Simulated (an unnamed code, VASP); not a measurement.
**Cross-check of ZnS between VASP and the unnamed code**

One calculation is typed for both programs; each brings its own data sets. How far apart do they land? The cell is taken from a series of runs on this material, whose earlier steps may have relaxed, scaled, displaced or heated it; both programs get it as it stands.

Calculated with the unnamed code; plane waves, with VASP 6.6.1 beside it; LDA.

## Step 1: The structure

It takes space group F-43m (No. 216, cubic). The conventional cell has a = 5.243 Å, b = 5.243 Å, c = 5.243 Å, α = 90.00°, β = 90.00°, γ = 90.00°. Nearest to Zn lie 4 S at 2.27 Å. Nearest to S lie 4 Zn at 2.27 Å. Farther neighbours and most contacts between anions are not listed.

## Step 2: unnamed code: zone-centre phonons, LDA

The unnamed code runs on its PAW soft_1 files.

Second derivatives magnify differences that forces hide, and they need a tight electronic threshold.

input.yaml reads:

```yaml
crystal:
  lattice:
    - [0.0, 2.6216047303, 2.6216047303]
    - [2.6216047303, 0.0, 2.6216047303]
    - [2.6216047303, 2.6216047303, 0.0]
  atoms:
    - { symbol: Zn, position: [0.25, 0.25, 0.25] }
    - { symbol: S, position: [0.0, 0.0, 0.0] }
kpoints:
  mp_grid: { grid: [12, 12, 12] }
hamiltonian:
  xc: lda
  pseudopotentials: { kind: paw, paw: { folder: soft_1 }, xc_functional: pbe }
scf:
  occupations: { method: fixed }
  lower_state_search: "off"
output:
  eigenvalues: true
phonons:
  method: dfpt
  dielectric: true
  rigid_motions: translations
  qmesh: [4, 4, 4]
  temperatures: { t_max: 1000, t_step: 50 }
  qpath:
    path:
      - [[0.0, 0.0, 0.0], [-0.5, -0.5, 0.0], [-0.375, -0.375, 0.25]]
      - [[-0.375, 0.0, 0.375], [0.0, 0.0, 0.0], [0.0, 0.0, 0.5], [-0.5, -0.25, 0.25], [-0.5, -0.5, 0.0]]
    npoints: 10
```

On the command line:

```sh
$ dft run input.yaml --threads 8 --pin off --max-ram 16384MiB --backend cpu --events-out ev --progress --plain --runs-dir out
```

Numbers of over 12 decimals in the logs are rounded to 6 here.

What it wrote:

```text
Warning: phonons: the dynamical matrix that this run interpolates holds no multipole term above the dipole-dipole one, and a site of this crystal is no centre of inversion, so its interpolated transverse optical and acoustic branches and sound speeds can stay off near Gamma, and the density of states and the thermodynamics with them. What a run solves at a wave vector of phonons.qpoints, Gamma apart, where the deck admits one, is free of this, and under fd what a larger phonons.supercell samples
Engine: dft, aarch64-unknown-linux-gnu
Pseudopotentials: kind: paw
Pseudopotential: Zn, paw, valence charge 12, recommended cutoff 420 eV (normal), soft_1/Zn.paw
Pseudopotential: S, paw, valence charge 6, recommended cutoff 420 eV (normal), soft_1/S.paw
Functional definition: SPW92
  exchange = slater_x
  correlation = pw_c
Crystal: 2 atoms, lattice volume = 36.036 Å³
Basis set: ecut = 420 eV, 725 PW (Γ), exchange–correlation on 50×50×50 points (8 copies of the dense FFT grid, shifted against one another)
Bands: 13, of which v1, the nominal top of the filled ones, is band 9 counted from 1 (8 counted from 0)
Symmetry: 24 space group operations
k-points: 280 of 1728 (irreducible under 4 space group operations, time reversal used)
Non-local potential: Zn, projectors of the file, l = 0: 2, l = 1: 2, l = 2: 3, l = 3: 1
Non-local potential: S, projectors of the file, l = 0: 2, l = 1: 2, l = 2: 1
PAW form: soft (Blöchl's): semilocal exchange-correlation on the pseudo side does not see the compensation charge
PAW frozen core: Zn, regenerated for the run's functional, and the local potential with it (the file was generated under x = pbe(κ = 0.804, μ = 0.219515), c = pbe(β = 0.066725))
PAW frozen core: S, regenerated for the run's functional, and the local potential with it (the file was generated under x = pbe(κ = 0.804, μ = 0.219515), c = pbe(β = 0.066725))
PAW one-centre angular grid: Zn, 590 points (default); XC on 64 Gauss nodes
PAW one-centre angular grid: S, 110 points (default); XC on 64 Gauss nodes
Initial density: superposition of atomic densities (chi_scale 0.1, normalization cell, long waves kept (reshape's long-wave potential 0.00 eV rms))
Initial wavefunctions: pseudopotential atomic-orbital guess
Functional: x = slater, c = lda
SCF iter   1: F=—  HF=-4117.538706 eV  |F-HF|=—  |Δ(HF+E_count)|=         —  Δρ=3.83e-2  dr2=3.41e-1  ethr=3.10e-3  ⟨swp⟩=5.1  Hψ=21872  notcnv=0  defer=530
preconditioner: auto → none  [insulator: Δε(μ)=2.525 eV  Ē_g=12.934 eV  n_scr=14 (ndim 8)  ℏωp=26.2 eV  f_vac=0.000  ε∞_Penn≈5.1]
SCF iter   2: F=—  HF=-4117.448329 eV  |F-HF|=—  |Δ(HF+E_count)|=   9.04e-2  Δρ=1.48e-2  dr2=4.03e-2  ethr=1.90e-3  ⟨swp⟩=2.9  Hψ=8652  notcnv=0  defer=536
SCF iter   3: F=—  HF=-4117.438350 eV  |F-HF|=—  |Δ(HF+E_count)|=   9.98e-3  Δρ=9.96e-3  dr2=1.75e-2  ethr=2.24e-4  ⟨swp⟩=2.0  Hψ=6450  notcnv=0  defer=550
SCF iter   4: F=—  HF=-4117.433361 eV  |F-HF|=—  |Δ(HF+E_count)|=   4.99e-3  Δρ=2.47e-3  dr2=1.39e-3  ethr=9.72e-5  ⟨swp⟩=2.0  Hψ=8689  notcnv=0  defer=550
SCF iter   5: F=—  HF=-4117.433159 eV  |F-HF|=—  |Δ(HF+E_count)|=   2.02e-4  Δρ=6.30e-4  dr2=8.14e-5  ethr=7.75e-6  ⟨swp⟩=2.1  Hψ=6319  notcnv=0  defer=550
SCF iter   6: F=—  HF=-4117.433169 eV  |F-HF|=—  |Δ(HF+E_count)|=   1.03e-5  Δρ=1.54e-4  dr2=3.84e-6  ethr=4.52e-7  ⟨swp⟩=2.3  Hψ=6068  notcnv=0  defer=6
SCF iter   7: F=—  HF=-4117.433168 eV  |F-HF|=—  |Δ(HF+E_count)|=   1.03e-6  Δρ=2.57e-5  dr2=1.06e-7  ethr=2.13e-8  ⟨swp⟩=2.0  Hψ=5585  notcnv=0
SCF iter   8: F=—  HF=-4117.433168 eV  |F-HF|=—  |Δ(HF+E_count)|=   1.65e-7  Δρ=2.89e-6  dr2=1.42e-9  ethr=5.87e-10  ⟨swp⟩=2.0  Hψ=5903  notcnv=0
SCF iter   9: F=-4117.433168 eV  HF=-4117.433168 eV  |F-HF|=1.14e-10  |Δ(HF+E_count)|=   1.33e-9  Δρ=5.25e-7  dr2=4.61e-11  ethr=1.00e-12  ⟨swp⟩=8.6  Hψ=25660  notcnv=0
SCF 1 converged in 9 iterations: F = -4117.433168 eV  dr2 = 4.61e-11
  greatest PAW one-centre occupation: 0.983 electrons in one spin orbital (limit 2), on the Zn atom at site 0 (counted from 0), in its partial waves of l = 2
NSCF: frozen V_eff on 1 k-points
DFPT response loops at Γ: preconditioner auto → none (the input reference at scf.mixing.eps_inf says where Resta's filter doesn't serve); β = 0.50; Broyden in place of MSR1
── the response to a field inside a basis, on 12×12×12 k-points: an SCF that follows is theirs, and a resumed run solves both again ──
Bands: 10, of which v1, the nominal top of the filled ones, is band 9 counted from 1 (8 counted from 0)
k-points: 182 of 1728 (irreducible under 6 space group operations, time reversal used)
Initial density: handed on by an earlier stage of this run
Initial wavefunctions: pseudopotential atomic-orbital guess (no wavefunctions were taken with the density)
Eigensolver: Dense (182 Hₖ)
SCF iter   1: F=—  HF=-4117.433509 eV  |F-HF|=—  |Δ(HF+E_count)|=         —  Δρ=2.66e-4  dr2=5.31e-6  ethr=1.00e-1
preconditioner: auto → none  [insulator: Δε(μ)=2.429 eV  Ē_g=10.246 eV  n_scr=14 (ndim 8)  ℏωp=26.2 eV  f_vac=0.008  ε∞_Penn≈7.6]
SCF iter   2: F=—  HF=-4117.433509 eV  |F-HF|=—  |Δ(HF+E_count)|=   2.02e-7  Δρ=2.20e-4  dr2=6.40e-6  ethr=2.95e-8
SCF iter   3: F=—  HF=-4117.433513 eV  |F-HF|=—  |Δ(HF+E_count)|=   3.99e-6  Δρ=2.02e-4  dr2=8.49e-6  ethr=2.95e-8
[...]
E sigma→0 (E₀):  -4117.433168 eV
Fermi energy:    6.728637 eV
--- Per-component energies (eV) ---
  E_band       = 14.033564
  E_kinetic    = 256.963241
  E_local      = -2213.168313  (includes V_loc(G=0)·N_el)
  E_nonlocal   = 857.332380
  E_hartree    = 840.758544
  E_xc         = -167.333019
  E_vxc        = -136.346659  (∫ρ·V_xc dr)
  E_paw        = -2401.880122  (= ΣΔE_a)
  E_vpaw       = -432.263555  (= ΣTr[D̂ρ^β])
  E_aug_tail   = -0.000253  (compensation charges beyond the density's cutoff)
  E_ewald      = -1291.815968
  E_core_change = 1.710341  (= ΣΔE_core)
  E_smearing   = -0.000000  (= −TS)
  E_closure    = 0.000000  (closes the sum)
  Σ components = -4117.433168   (vs F -4117.433168, Δ=0.00e0)
--- Band table (eV; the first three rows and the last of 280) ---
  k-point 0: bands = [... 5 lower, 0.4299, 6.7286, 6.7286, 6.7286, 8.9860, 12.8654, 12.8654, 12.8654]
  k-point 1: bands = [... 5 lower, 0.4286, 6.0842, 6.6459, 6.6459, 9.4690, 12.8136, 13.0034, 13.0034]
  k-point 2: bands = [... 5 lower, 0.4270, 4.8758, 6.4344, 6.4344, 10.0786, 12.9656, 13.3162, 13.3162]
  k-point 279: bands = [... 5 lower, 0.9411, 1.5950, 3.4531, 3.5904, 12.2219, 13.0067, 14.5707, 14.6696]
--- Phonons (Γ-DFPT): 2 representative perturbations + reference, on 280 of 1728 k-points (Σ response iterations 6) ---
  k mesh reduced under 4 symmetry operations, with k and −k counted as one. Each operation leaves every solved perturbation unchanged. A smaller set is not considered because the run solves the response to a homogeneous field
  ASR residual: 4.437e-4 → 0.000e0 eV/Å²; symmetrization residual: 2.192e-6 eV/Å²
  ASR residual per site (eV/Å²): 4.44e-4 2.95e-5
  Γ frequencies (cm⁻¹): 0.00 0.00 0.00 306.25 306.25 306.25
  ε∞ (high-frequency dielectric tensor):
        6.169776    -0.000000    -0.000000
       -0.000000     6.169776     0.000000
       -0.000000     0.000000     6.169776
  ε⁰ (static dielectric tensor: ions relaxed, cell fixed):
        8.498301    -0.000000    -0.000000
       -0.000000     8.498301     0.000000
       -0.000000     0.000000     8.498301
  ε⁰ − ε∞ (ionic part):
        2.328524    -0.000000    -0.000000
       -0.000000     2.328524     0.000000
       -0.000000     0.000000     2.328524
  softest optical mode at Γ: 306.25 cm⁻¹; the repairs (sum rule, projections) moved no ω² at Γ by more than (1.40 cm⁻¹)²
  Born effective charges Z* (e; rows j = field, columns β = displacement):
    site 0:
         1.85484   -0.00000   -0.00000
         0.00000    1.85484    0.00000
         0.00000    0.00000    1.85484
    site 1:
        -1.85484    0.00000    0.00000
        -0.00000   -1.85484   -0.00000
        -0.00000   -0.00000   -1.85484
  Z* charge neutrality: 1.143e-4 e pre-enforcement
  solved inside a basis spanned on kpoints, on 12×12×12 k-points, its susceptibility summed on 16×16×16: ε∞ is read to err by 1.6e-2, Z* by 1.3e-2 e (field_mesh: kpoints solves on kpoints); Z* is corrected for what the basis lacks
  optical modes at Γ without the LO–TO term, one row a degenerate level:
      ω (cm⁻¹)  modes    IR ((D/Å)²/amu)
        306.25      3            11.0694
  optical modes at Γ + LO–TO along q̂ = [1.0000, 0.0000, 0.0000]:
      ω (cm⁻¹)  modes    IR ((D/Å)²/amu)
        306.25      2             7.3796
        359.42      1             3.6898
  optical modes at Γ + LO–TO along q̂ = [0.0000, 1.0000, 0.0000]:
      ω (cm⁻¹)  modes    IR ((D/Å)²/amu)
        306.25      2             7.3796
        359.42      1             3.6898
  optical modes at Γ + LO–TO along q̂ = [0.0000, 0.0000, 1.0000]:
      ω (cm⁻¹)  modes    IR ((D/Å)²/amu)
        306.25      2             7.3796
        359.42      1             3.6898
--- Phonons (arbitrary-q DFPT): 8 irreducible q on the 4×4×4 mesh ---
  q = [0.0000, 0.0000, 0.0000] (star 1, of the zone-centre solve; hermiticity 5.91e-7, symmetrization 2.41e-14): -0.00 0.00 0.00 306.25 306.25 306.25
  q = [0.0000, 0.0000, 0.2500] (star 8, 2 solved perturbations on 936 of 1728 k-point pairs; hermiticity 3.97e-7, symmetrization 1.26e-13): 55.76 55.76 149.53 314.84 314.84 359.52
  q = [0.0000, 0.0000, -0.5000] (star 4, 2 solved perturbations on 476 of 1728 k-point pairs; hermiticity 4.45e-7, symmetrization 1.32e-13): 67.88 67.88 205.26 322.41 322.41 361.84
  q = [0.0000, 0.2500, 0.2500] (star 6, 4 solved perturbations in 1608 linear systems a pass and spin channel, the states on 510 of 1728 k-point pairs; hermiticity 6.41e-7, symmetrization 1.13e-13): 77.64 77.64 154.68 325.39 325.39 356.48
  q = [0.0000, 0.2500, -0.5000] (star 24, 4 solved perturbations in 5328 linear systems a pass and spin channel, the states on 1728 of 1728 k-point pairs; hermiticity 4.19e-7, symmetrization 2.61e-14): 84.79 111.65 198.49 332.11 332.79 363.26
  q = [0.0000, 0.2500, -0.2500] (star 12, 4 solved perturbations in 2892 linear systems a pass and spin channel, the states on 936 of 1728 k-point pairs; hermiticity 4.68e-7, symmetrization 1.07e-13): 77.42 112.68 182.18 323.04 332.48 364.08
  q = [0.0000, -0.5000, -0.5000] (star 3, 4 solved perturbations in 886 linear systems a pass and spin channel, the states on 280 of 1728 k-point pairs; hermiticity 7.55e-7, symmetrization 5.79e-14): 88.89 88.89 224.83 342.38 342.38 348.32
  q = [0.2500, -0.5000, -0.2500] (star 6, 4 solved perturbations in 1544 linear systems a pass and spin channel, the states on 510 of 1728 k-point pairs; hermiticity 6.18e-7, symmetrization 1.58e-13): 105.71 120.45 204.89 325.17 346.15 366.71
  sum rule: each row above includes the acoustic sum rule's correction from the zone centre's row sums; it moved no ω² by more than (1.36 cm⁻¹)²
  mesh force constants: q→R imaginary residual 1.81e-18; ASR residual 4.437e-4 → 0.000e0 eV/Å²; symmetrization residual 3.553e-15 eV/Å²
  interpolated dispersion: 63 rows × 6 modes
  density of states and harmonic sums: on the 20×20×20 q-mesh, interpolated from the force constants of a 4×4×4 supercell (with the dipole–dipole term)
  largest difference from the sums on the solved wave vectors: F 9.73e-3 eV, S 1.37e-5 and C_V 4.00e-6 eV/K
  zero-point energy: 0.085631 eV/cell   skipped modes (ω ≤ 0): 3   left out of the sums: 6.25e-5 of the cell's modes: C_V's classical limit lies that fraction below 3 k_B per atom; for a crystal, a wire or a layer, F and S can be off by more, and a phonons.interpolated_qmesh denser along its periods is the remedy for the sampling
[key lines of the parts left out:]
SCF converged after 9 iterations
Free energy (F): -4117.433168 eV
```

It took 2 min on 8 threads of Arm Neoverse V1, shared host; peak memory 2.3 GiB.

In the SCF lines HF is the Harris–Foulkes energy and dr2 the Hartree energy of the density residual, in eV; the loop may stop once dr2 is under the threshold and the program's other checks hold. Hψ counts applications of the Hamiltonian.

(Part 1 of 2 ends here.)

[Lines on the potential files, build, host, timing and source positions are cut from VASP's logs without a mark.]

[Logs are printed without paths, hosts, clocks, repeated set-up lines and the standing remarks that a program may print on its own settings, such as how far it seeks lower states.]

[Hosts, paths, dates, database ids (printed as entryN), source tags and the programs' standing remarks are cut or masked in the printed files.]

[VASP runs that did not converge can be left out without a line of their own.]
